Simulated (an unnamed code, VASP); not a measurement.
# Cross-check of BaO between VASP and the unnamed code, part 2 of 2

Aim: how closely do two programs agree when they are given the same cell, functional and k mesh? The structure shown is the end of the unnamed-code relaxation below.

VASP 6.6.1 and the unnamed code.

So far: Set-up; the unnamed code: relaxation, HSE06.

### Step 3. VASP: single point, HSE06

Level of this step: HSE06; plane waves and PAW (Ba_sv, O) (VASP).

The same cell, functional and mesh now go to VASP, with its own data sets.

Lines of VASP's logs that name or quote its potential files are left out.

The run reads the wave functions of an earlier VASP run, which isn't shown here.

Input file INCAR:

```
SYSTEM = BaO
PREC = Accurate
ENCUT = 520
EDIFF = 1E-06
NELM = 100
ISMEAR = 0
SIGMA = 0.01
LREAL = .FALSE.
ALGO = Normal
LHFCALC = .TRUE.
AEXX = 0.25
GGA = PE
HFSCREEN = 0.208
LASPH = .TRUE.
NBANDS = 14
PRECFOCK = Fast
LORBIT = 11
LWAVE = .FALSE.
LCHARG = .FALSE.
KPAR = 8
ISIF = 2
```

Input file POSCAR:

```
BaO
1.0
    0.0000000000      2.7656550345      2.7656550345
    2.7656550345      0.0000000000      2.7656550345
    2.7656550345      2.7656550345      0.0000000000
Ba O
1 1
Direct
    0.0000000000      0.0000000000      0.0000000000
    0.5000000000      0.5000000000      0.5000000000
```

Input file KPOINTS:

```
Automatic mesh
0
Gamma
6 6 6
0 0 0
```

PAW data sets: Ba_sv and O (PBE family, release 64).

Launch:

```sh
mpirun -np 8 vasp_std
```

Numbers of over 12 decimals in the logs are rounded to 6 here.

What it wrote:

```text
[banner, memory and clock lines left out]
running    8 mpi-ranks, on    1 nodes
 distrk:  each k-point on    1 cores,    8 groups
 distr:  one band on    1 cores,    1 groups

 POSCAR found type information on POSCAR BaO
 POSCAR found :  2 types and       2 ions
|                                                                             |
|           W    W    AA    RRRRR   N    N  II  N    N   GGGG   !!!           |
|           W    W   A  A   R    R  NN   N  II  NN   N  G    G  !!!           |
|           W    W  A    A  R    R  N N  N  II  N N  N  G       !!!           |
|           W WW W  AAAAAA  RRRRR   N  N N  II  N  N N  G  GGG   !            |
|           WW  WW  A    A  R   R   N   NN  II  N   NN  G    G                |
|           W    W  A    A  R    R  N    N  II  N    N   GGGG   !!!           |
|                                                                             |
|     For optimal performance we recommend to set                             |
|       NCORE = 2 up to number-of-cores-per-socket                            |
|     NCORE specifies how many cores store one orbital (NPAR=cpu/NCORE).      |
|     This setting can greatly improve the performance of VASP for DFT.       |
|     The default, NCORE=1 might be grossly inefficient on modern             |
|     multi-core architectures or massively parallel machines. Do your        |
|     Unfortunately you need to use the default for GW and RPA                |
|     calculations (for HF NCORE is supported but not extensively tested      |
|     yet).                                                                   |
|                                                                             |

 LDA part: xc-table for (Slater+PW92), standard interpolation
 found WAVECAR, reading the header
 POSCAR, INCAR and KPOINTS ok, starting setup
 FFT: planning ... GRIDC
 FFT: planning ... GRID_SOFT
 FFT: planning ... GRID
 reading WAVECAR
 the WAVECAR file was read successfully
 initial charge from wavefunction
 entering main loop
       N       E                     dE             d eps       ncg     rms          rms(c)
DAV:   1    -0.138673180903E+02   -0.13867E+02   -0.22042E-01   454   0.510E+00    0.557E-01
DAV:   2    -0.138586652384E+02    0.86529E-02   -0.35539E-02   532   0.160E+00    0.424E-01
DAV:   3    -0.138588277050E+02   -0.16247E-03   -0.28898E-03   496   0.450E-01    0.318E-01
DAV:   4    -0.138579465231E+02    0.88118E-03   -0.12636E-03   526   0.283E-01    0.127E-01
DAV:   5    -0.138578416575E+02    0.10487E-03   -0.28023E-04   466   0.134E-01    0.638E-02
DAV:   6    -0.138577788541E+02    0.62803E-04   -0.25279E-05   526   0.537E-02    0.427E-02
DAV:   7    -0.138577693191E+02    0.95350E-05   -0.12388E-05   496   0.327E-02    0.271E-02
DAV:   8    -0.138577664418E+02    0.28774E-05   -0.52301E-06   538   0.205E-02    0.139E-02
DAV:   9    -0.138577662270E+02    0.21477E-06   -0.13037E-06   350   0.107E-02
   1 F= -.13857766E+02 E0= -.13857766E+02  d E =-.911245E-22
```

Parts of OUTCAR (step 3):

```text
ion  position               nearest neighbor table
   1  0.000  0.000  0.000-   2 2.77   2 2.77   2 2.77   2 2.77   2 2.77   2 2.77
   2  0.500  0.500  0.500-   1 2.77   1 2.77   1 2.77   1 2.77   1 2.77   1 2.77

  LATTYP: Found a face centered cubic cell.
 ALAT       =     5.5313100690

 Subroutine GETGRP returns: Found 48 space group operations
 (whereof 48 operations were pure point group operations)

The static configuration has the point symmetry O_h .

 Found     16 irreducible k-points:

   k-points           NKPTS =     16   k-points in BZ     NKDIM =    216   number of bands    NBANDS=     14

   dimension x,y,z NGX =    30 NGY =   30 NGZ =   30
   dimension x,y,z NGXF=    60 NGYF=   60 NGZF=   60

   ENCUT  =  520.0 eV  38.22 Ry    6.18 a.u.   7.27  7.27  7.27*2*pi/ulx,y,z

   NELECT =      16.0000    total number of electrons

 k-points in reciprocal lattice and weights: Automatic mesh
   0.00000000  0.00000000  0.00000000       0.005
   0.16666667  0.00000000  0.00000000       0.037
   0.33333333  0.00000000  0.00000000       0.037
   0.50000000  0.00000000  0.00000000       0.019
   0.16666667  0.16666667  0.00000000       0.028
   0.33333333  0.16666667  0.00000000       0.111
   0.50000000  0.16666667  0.00000000       0.111
  -0.33333333  0.16666667  0.00000000       0.111
  -0.16666667  0.16666667  0.00000000       0.056
[...]
-0.33333333  0.33333333  0.16666667       0.111
  -0.33333333  0.50000000  0.16666667       0.056

  exchange ACFDT corr.  =         0.00000000  see jH, gK, PRB 81, 115126

 average (electrostatic) potential at core
       1 -32.3598       2 -64.4178

 E-fermi :   1.0222

 k-point     1 :       0.0000    0.0000    0.0000
  band No.  band energies     occupation
    ...
      4      -9.8581      2.00000
      5      -9.8581      2.00000
      6       0.5490      2.00000
      7       0.5490      2.00000
      8       0.5490      2.00000
      9       5.8490      0.00000
     10       7.0597      0.00000
     11       7.0597      0.00000
     12       7.0597      0.00000
     13       9.4112      0.00000
    ...

 k-point     2 :       0.1667    0.0000    0.0000
  band No.  band energies     occupation
    ...
      4      -9.8873      2.00000
      5      -9.8872      2.00000
      6       0.0149      2.00000
      7       0.2021      2.00000
      8       0.2021      2.00000
      9       6.7379      0.00000
     10       7.0939      0.00000
     11       7.5945      0.00000
     12       7.5945      0.00000
     13      10.1460      0.00000
    ...

 k-point     3 :       0.3333    0.0000    0.0000
  band No.  band energies     occupation
    ...
      4      -9.9436      2.00000
      5      -9.9436      2.00000
      6      -0.8057      2.00000
      7      -0.3945      2.00000
      8      -0.3945      2.00000
      9       6.9828      0.00000
     10       8.8942      0.00000
     11       8.8942      0.00000
     12       9.3262      0.00000
     13      11.8046      0.00000
    ...

  Total        0.4333081      0.4333081      0.4333081     -0.0000000      0.0000000      0.0000000
  in kB       16.4090459     16.4090459     16.4090459     -0.0000000      0.0000000      0.0000000
  external PRESSURE =      16.4090459 kB  Pullay stress =       0.0000000 kB

  energy-cutoff  :      520.00
  volume of cell :       42.31
      direct lattice vectors                 reciprocal lattice vectors
     0.000000000  2.765655034  2.765655034    -0.180788997  0.180788997  0.180788997
     2.765655034  0.000000000  2.765655034     0.180788997 -0.180788997  0.180788997
     2.765655034  2.765655034  0.000000000     0.180788997  0.180788997 -0.180788997

 POSITION                                       TOTAL-FORCE (eV/Angst)
 -----------------------------------------------------------------------------------
      0.00000      0.00000      0.00000         0.000000      0.000000      0.000000
      2.76566      2.76566      2.76566        -0.000000      0.000000     -0.000000
 -----------------------------------------------------------------------------------
    total drift:                               -0.000000     -0.000000     -0.000000

  FREE ENERGIE OF THE ION-ELECTRON SYSTEM (eV)
  ---------------------------------------------------
  free  energy   TOTEN  =       -13.8577662270 eV

  energy  without entropy=      -13.8577662270  energy(sigma->0) =      -13.85776623

 total charge
# of ion       s       p       d       tot
------------------------------------------
    1        2.013   5.634   0.302   7.950
    2        1.561   3.415   0.000   4.976
--------------------------------------------------
tot          3.574   9.050   0.302  12.926

[... 3 further parts left out ...]
```

Harder data sets than Ba_sv exist (the GW ones), and pressures, volumes and forces can shift noticeably with them.

### Step 4. Side by side

Known differences besides the potentials themselves: exact exchange at q = 0 is treated differently, which shows on coarse meshes; VASP keeps PBE cores, the unnamed code makes them for the functional; fixed occupations in the unnamed code, narrow Gaussian smearing in VASP; the cutoff is 420 eV in the unnamed code and 520 eV in VASP; the unnamed code's pressure holds a Pulay correction, VASP's none; VASP takes a coarser grid for exact exchange (PRECFOCK = Fast). Total energies have different zeros and are not compared.

The two programs side by side:

```csv
quantity,unnamed code,VASP,difference
pressure (GPa),0.00,1.64,-1.64
gap on the k mesh (eV),3.301,3.231,+0.070
```

A gap on the mesh is an upper bound, since the band edges may lie between its points.

### Step 5. Summary of results

- difference in pressure (single point, HSE06): -1.6 GPa
- difference in gap on the k mesh (single point, HSE06): 0.070 eV

In words: The difference in pressure is -1.6 GPa (single point, HSE06), beyond the 1 GPa picked in this series as the mark of a large difference. What causes the difference of the single point, HSE06 pair stays open here. 1 further pair of this series is not shown here. Such differences can come from data sets, numerical settings and the points named under the comparisons, not from the functional's error against experiment.

[Lines on the potential files, build, host, timing and source positions are cut from VASP's logs without a mark.]

[Logs are printed without paths, hosts, clocks, repeated set-up lines and the standing remarks that a program may print on its own settings, such as how far it seeks lower states.]

[Hosts, paths, dates, database ids (printed as entryN), source tags and the programs' standing remarks are cut or masked in the printed files.]

[VASP runs that did not converge can be left out without a line of their own.]
